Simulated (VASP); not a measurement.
# Lattice of ZnAg, functional by functional, part 2 of 2

How much does the relaxed cell of ZnAg depend on the functional? The starting structure is a measured crystal structure from the Crystallography Open Database. The first relaxation on each setting starts from this cell expanded by 3 % in volume.

VASP 6.6.1.

Results so far: PBEsol 15.14 Å³ an atom; LDA 14.59 Å³ an atom; PBE 16.12 Å³ an atom.

### 5. Relaxation with PBEsol + D3(BJ)

Level of this step: PBEsol with D3(BJ); plane waves and PAW (Ag, Zn) (VASP).

D3 with Becke-Johnson damping keeps a finite attraction at short range. This run starts from the cell of an earlier relaxation, which isn't shown; the restart sets up the plane waves anew.

Contents of INCAR:

```
SYSTEM = ZnAg
PREC = Accurate
ENCUT = 450
EDIFF = 1E-06
NELM = 100
ISMEAR = 1
SIGMA = 0.15
LREAL = .FALSE.
ALGO = Normal
GGA = PS
IVDW = 12
NBANDS = 17
LASPH = .TRUE.
LORBIT = 11
LWAVE = .FALSE.
LCHARG = .FALSE.
KPAR = 4
IBRION = 2
NSW = 50
ISIF = 3
EDIFFG = -0.006
```

Contents of POSCAR:

```
ZnAg
1.0
    3.0732721332      0.0000000000      0.0000000000
    0.0000000000      3.0732721332      0.0000000000
    0.0000000000      0.0000000000      3.0732721332
Ag Zn
1 1
Direct
    0.0000000000      0.0000000000      0.0000000000
    0.5000000000      0.5000000000      0.5000000000
```

Contents of KPOINTS:

```
Automatic mesh
0
Gamma
14 14 14
0 0 0
```

Potentials, in the order of the species: Ag and Zn (PBE family, release 64).

Command:

```console
$ mpirun -np 4 vasp_std
```

The program printed:

```text
[banner, memory and clock lines left out]
running    4 mpi-ranks, on    1 nodes
[...]
[... a notice as in an earlier step ...]

 LDA part: xc-table for (Slater+PW92), standard interpolation
 POSCAR, INCAR and KPOINTS ok, starting setup
[...]
entering main loop
       N       E                     dE             d eps       ncg     rms          rms(c)
DAV:   1     0.111777257621E+03    0.11178E+03   -0.10684E+04  4232   0.161E+03
DAV:   2    -0.222616211255E+01   -0.11400E+03   -0.11003E+03  4182   0.293E+02
DAV:   3    -0.563506597623E+01   -0.34089E+01   -0.33950E+01  4498   0.602E+01
DAV:   4    -0.565700379328E+01   -0.21938E-01   -0.21934E-01  4632   0.429E+00
[...]
DAV:   9    -0.499973947826E+01    0.83731E-04   -0.13765E-04  5243   0.465E-01    0.411E-02
DAV:  10    -0.499974809201E+01   -0.86138E-05   -0.34370E-05  4491   0.684E-02    0.950E-03
DAV:  11    -0.499974749792E+01    0.59409E-06   -0.41306E-06  4056   0.310E-02
   1 F= -.60006222E+01 E0= -.60009715E+01  d E =-.600062E+01
[...]
N       E                     dE             d eps       ncg     rms          rms(c)
DAV:   1    -0.499905212642E+01    0.69597E-03   -0.39640E-03  4209   0.111E+00    0.122E-01
DAV:   2    -0.499874800926E+01    0.30412E-03   -0.89377E-04  4272   0.638E-01    0.399E-02
DAV:   3    -0.499873213492E+01    0.15874E-04   -0.19465E-05  4247   0.495E-02    0.240E-02
DAV:   4    -0.499872605169E+01    0.60832E-05   -0.34469E-06  4391   0.617E-02    0.365E-03
DAV:   5    -0.499872594256E+01    0.10913E-06   -0.11232E-06  2277   0.189E-02
   2 F= -.60006294E+01 E0= -.60009790E+01  d E =-.726931E-05
 trial-energy change:   -0.000007  1 .order   -0.000007   -0.000014   -0.000001
 step:   1.0441(harm=  1.0441)  dis= 0.00000  next Energy=    -6.000630 (dE=-0.736E-05)
 reached required accuracy - stopping structural energy minimisation
```

Run time: 6.4 s. Hardware: 4 MPI ranks of Intel Xeon 6975P-C (Granite Rapids), shared host; peak memory 0.71 GiB; 23 s of CPU time.

Parts of OUTCAR (step 5):

```text
 Edisp (eV)   -1.00087

 Edisp (eV)   -1.00190

  Total      -0.00059    -0.00059    -0.00059    -0.00000    -0.00000     0.00000
  in kB      -0.03256    -0.03256    -0.03256    -0.00000    -0.00000     0.00000
  external pressure =       -0.03 kB  Pullay stress =        0.00 kB

 POSITION                                       TOTAL-FORCE (eV/Angst)
 -----------------------------------------------------------------------------------
      0.00000      0.00000      0.00000        -0.000000      0.000000      0.000000
      1.53612      1.53612      1.53612         0.000000     -0.000000      0.000000
 -----------------------------------------------------------------------------------
    total drift:                                0.000000      0.000000     -0.000000

  FREE ENERGIE OF THE ION-ELECTRON SYSTEM (eV)
  ---------------------------------------------------
  free  energy   TOTEN  =        -6.0006294273 eV

  energy  without entropy=       -6.0016780820  energy(sigma->0) =       -6.00097898

[... 2 parts as in an earlier step ...]

[... 2 further parts left out ...]
[key lines of the parts left out:]
E-fermi :   7.1589
```

With PBEsol + D3(BJ) the relaxed cell holds 14.499 Å³ an atom, -7.75 % against the measured cell, with a = 3.072 Å. That is -4.25 % from PBEsol.

### 6. Relaxation with r2SCAN

r2SCAN adds the kinetic-energy density, costs more than a GGA and is run with LASPH. This run starts from the cell of an earlier relaxation, which isn't shown; the restart sets up the plane waves anew.

INCAR: that of step 5 with these lines changed.

```diff
@@ -9,6 +9,5 @@
 ALGO = Normal
-GGA = PS
-IVDW = 12
+METAGGA = R2SCAN
+LASPH = .TRUE.
 NBANDS = 17
-LASPH = .TRUE.
 LORBIT = 11
```

Contents of POSCAR:

```
ZnAg
1.0
    3.1416450297      0.0000000000      0.0000000000
    0.0000000000      3.1416450297      0.0000000000
    0.0000000000      0.0000000000      3.1416450297
Ag Zn
1 1
Direct
    0.0000000000      0.0000000000      0.0000000000
    0.5000000000      0.5000000000      0.5000000000
```

KPOINTS is that of step 5.

Command:

```console
$ mpirun -np 4 vasp_std
```

The program printed:

```text
[banner, memory and clock lines left out]
running    4 mpi-ranks, on    1 nodes
[...]
[... a notice as in an earlier step ...]

 LDA part: xc-table for (None), standard interpolation
 POSCAR, INCAR and KPOINTS ok, starting setup
[...]
entering main loop
       N       E                     dE             d eps       ncg     rms          rms(c)
DAV:   1     0.887055964599E+02    0.88706E+02   -0.10761E+04  4128   0.162E+03
DAV:   2    -0.313554276179E+02   -0.12006E+03   -0.11573E+03  4164   0.305E+02
DAV:   3    -0.354112162865E+02   -0.40558E+01   -0.40409E+01  4562   0.670E+01
DAV:   4    -0.354408414994E+02   -0.29625E-01   -0.29620E-01  4639   0.494E+00
[...]
DAV:  14    -0.303228705786E+02    0.18740E-05   -0.21057E-07  2173   0.567E-03    0.622E-03
DAV:  15    -0.303228721984E+02   -0.16198E-05   -0.41762E-07  2204   0.124E-02    0.898E-04
DAV:  16    -0.303228724662E+02   -0.26784E-06   -0.70847E-08  2085   0.422E-03
   1 F= -.30322872E+02 E0= -.30323160E+02  d E =-.303229E+02
[...]
N       E                     dE             d eps       ncg     rms          rms(c)
DAV:   1    -0.303234853443E+02   -0.61315E-03   -0.74724E-03  4206   0.147E+00    0.169E-01
DAV:   2    -0.303229582131E+02    0.52713E-03   -0.16158E-03  4265   0.811E-01    0.546E-02
DAV:   3    -0.303229257214E+02    0.32492E-04   -0.34869E-05  4406   0.556E-02    0.349E-02
DAV:   4    -0.303228976741E+02    0.28047E-04   -0.42840E-06  4635   0.680E-02    0.294E-03
DAV:   5    -0.303228977565E+02   -0.82453E-07   -0.18849E-06  2819   0.260E-02
   2 F= -.30322898E+02 E0= -.30323187E+02  d E =-.252903E-04
 trial-energy change:   -0.000025  1 .order   -0.000005   -0.000027    0.000016
 step:   0.8933(harm=  0.6259)  dis= 0.00000  next Energy=   -30.322899 (dE=-0.261E-04)
 reached required accuracy - stopping structural energy minimisation
```

Run time: 23 s. Hardware: 4 MPI ranks; peak memory 0.7 GiB.

From OUTCAR (step 6):

```text
  Total        0.0114766      0.0114766      0.0114766      0.0000000      0.0000000     -0.0000000
  in kB        0.5938227      0.5938227      0.5938227      0.0000000      0.0000000     -0.0000000
  external PRESSURE =       0.5938227 kB  Pullay stress =       0.0000000 kB

 POSITION                                       TOTAL-FORCE (eV/Angst)
 -----------------------------------------------------------------------------------
      0.00000      0.00000      0.00000         0.000000     -0.000000      0.000000
      1.57009      1.57009      1.57009        -0.000000      0.000000      0.000000
 -----------------------------------------------------------------------------------
    total drift:                                0.000000      0.000000     -0.000000

  FREE ENERGIE OF THE ION-ELECTRON SYSTEM (eV)
  ---------------------------------------------------
  free  energy   TOTEN  =       -30.3228977565 eV

  energy  without entropy=      -30.3237658677  energy(sigma->0) =      -30.32318713

[... 2 parts as in an earlier step ...]

[... 2 further parts left out ...]
[key lines of the parts left out:]
E-fermi :   6.4815
```

With r2SCAN the relaxed cell holds 15.482 Å³ an atom, -1.50 % against the measured cell, with a = 3.140 Å. That is +2.25 % from PBEsol.

### 7. Relaxation with r2SCAN + rVV10

rVV10 adds a nonlocal correlation energy for dispersion. This run starts from the cell of an earlier relaxation, which isn't shown; the restart sets up the plane waves anew.

INCAR: that of step 6 with these lines changed.

```diff
@@ -10,2 +10,6 @@
 METAGGA = R2SCAN
+LUSE_VDW = .TRUE.
+IVDW_NL = 2
+BPARAM = 11.95
+CPARAM = 0.0093
 LASPH = .TRUE.
```

Contents of POSCAR:

```
ZnAg
1.0
    3.1272764912      0.0000000000      0.0000000000
    0.0000000000      3.1272764912      0.0000000000
    0.0000000000      0.0000000000      3.1272764912
Ag Zn
1 1
Direct
    0.0000000000      0.0000000000      0.0000000000
    0.5000000000      0.5000000000      0.5000000000
```

KPOINTS is that of step 6.

Command:

```console
$ mpirun -np 4 vasp_std
```

The program printed:

```text
[banner, memory and clock lines left out]
running    4 mpi-ranks, on    1 nodes
[...]
|                                                                             |
|               ----> ADVICE to this user running VASP <----                  |
|                                                                             |
|     You have switched on vdW-DFT.                                           |
|     This routine was written and supplied by Jiri Klimes. We recommend      |
|     that you carefully read and cite the following publications:            |
|       J. Klimes, D.R. Bowler, A. Michelides                                 |
|          J. Phys.: Cond Matt. 22 022201 (2010)                              |
|       J. Klimes, D.R. Bowler, A. Michelides                                 |
|          Phys. Rev. B. 83, 195131 (2011)                                    |
|     and references therein.                                                 |
|                                                                             |

[...]
Total rVV10 correction in eV:      0.6455247    26.9866634
Total rVV10 correction in eV:      0.6455247    26.9866634
Total rVV10 correction in eV:      0.6455247    26.9866634
DAV:   4    -0.296746658545E+02    0.32284E-04   -0.53845E-06  4789   0.787E-02    0.322E-03
Total rVV10 correction in eV:      0.6455249    26.9866634
Total rVV10 correction in eV:      0.6455249    26.9866634
Total rVV10 correction in eV:      0.6455249    26.9866634
Total rVV10 correction in eV:      0.6455249    26.9866634
DAV:   5    -0.296746658598E+02   -0.53305E-08   -0.22219E-06  2937   0.290E-02
Total rVV10 correction in eV:      0.6455250    26.9866634
Total rVV10 correction in eV:      0.6455250    26.9866634
Total rVV10 correction in eV:      0.6455250    26.9866634
Total rVV10 correction in eV:      0.6455250    26.9866634
Total rVV10 correction in eV:      0.6455248    26.9866634
Total rVV10 correction in eV:      0.6455248    26.9866634
Total rVV10 correction in eV:      0.6455248    26.9866634
Total rVV10 correction in eV:      0.6455248    26.9866634
   2 F= -.29674666E+02 E0= -.29674971E+02  d E =-.324207E-04
 trial-energy change:   -0.000032  1 .order   -0.000008   -0.000033    0.000018
 step:   0.9023(harm=  0.6459)  dis= 0.00000  next Energy=   -29.674667 (dE=-0.333E-04)
 reached required accuracy - stopping structural energy minimisation
```

The job ended after 36 s (4 MPI ranks; peak memory 0.98 GiB; 2.4 min of CPU time).

OUTCAR, selected parts (step 7):

```text
  Total        0.0117462      0.0117462      0.0117462     -0.0000000     -0.0000000     -0.0000000
  in kB        0.6162864      0.6162864      0.6162864     -0.0000000     -0.0000000     -0.0000000
  external PRESSURE =       0.6162864 kB  Pullay stress =       0.0000000 kB

 POSITION                                       TOTAL-FORCE (eV/Angst)
 -----------------------------------------------------------------------------------
      0.00000      0.00000      0.00000        -0.000000     -0.000000      0.000000
      1.56283      1.56283      1.56283         0.000000      0.000000      0.000000
 -----------------------------------------------------------------------------------
    total drift:                                0.000000      0.000000     -0.000000

  FREE ENERGIE OF THE ION-ELECTRON SYSTEM (eV)
  ---------------------------------------------------
  free  energy   TOTEN  =       -29.6746658598 eV

  energy  without entropy=      -29.6755822100  energy(sigma->0) =      -29.67497131

[... 2 parts as in an earlier step ...]

[... 2 further parts left out ...]
[key lines of the parts left out:]
E-fermi :   6.6114
```

The log as kept lacks single lines of electronic cycles.

With r2SCAN + rVV10 the relaxed cell holds 15.268 Å³ an atom, -2.86 % against the measured cell, with a = 3.126 Å. That is +0.83 % from PBEsol.

### 8. Comparison

| level | volume (Å³/atom) | against the measured cell (%) | a (Å) | pressure left (GPa) | core minutes |
| --- | --- | --- | --- | --- | --- |
| PBEsol | 15.142 | -3.66 | 3.117 | 0.05 | 1.37 |
| LDA | 14.591 | -7.16 | 3.0788 | 0.03 | 0.973 |
| PBE | 16.122 | 2.58 | 3.1829 | 0.05 | 0.56 |
| PBEsol + D3(BJ) | 14.499 | -7.75 | 3.0722 | 0.0 | 1.27 |
| r2SCAN | 15.482 | -1.5 | 3.1402 | 0.06 | 4.4 |
| r2SCAN + rVV10 | 15.268 | -2.86 | 3.1257 | 0.06 | 6.93 |

Core minutes are wall time times ranks, summed over the relaxations behind a row (those for a bulk modulus apart), on shared hosts.

### 9. Outcome

```
volume, PBEsol          : 15.14 Å³/atom
volume, LDA             : 14.59 Å³/atom
volume, PBE             : 16.12 Å³/atom
volume, PBEsol + D3(BJ) : 14.50 Å³/atom
volume, r2SCAN          : 15.48 Å³/atom
volume, r2SCAN + rVV10  : 15.27 Å³/atom
```

Across 6 levels the volume of ZnAg spans 11.2 %, from 14.50 Å³ an atom (PBEsol + D3(BJ)) to 16.12 Å³ (PBE). Against the measured volume of the starting structure, r2SCAN comes nearest (-1.5 %) and PBEsol + D3(BJ) lies farthest (-7.8 %). The measured cell holds zero-point expansion and, unless it was taken cold, thermal expansion, which the runs lack, so small differences decide nothing. Adding D3(BJ) to PBEsol changes the volume by -4.2 %. Adding rVV10 to r2SCAN changes the volume by -1.4 %. All runs keep the symmetry of the start, so they can't find a distortion of lower symmetry. Further runs on this material are not shown.

[Lines on the potential files, build, host, timing and source positions are cut from VASP's logs without a mark.]

[Logs are printed without paths, hosts, clocks, repeated set-up lines and the standing remarks that a program may print on its own settings, such as how far it seeks lower states.]

[Hosts, paths, dates, database ids (printed as entryN), source tags and the programs' standing remarks are cut or masked in the printed files.]
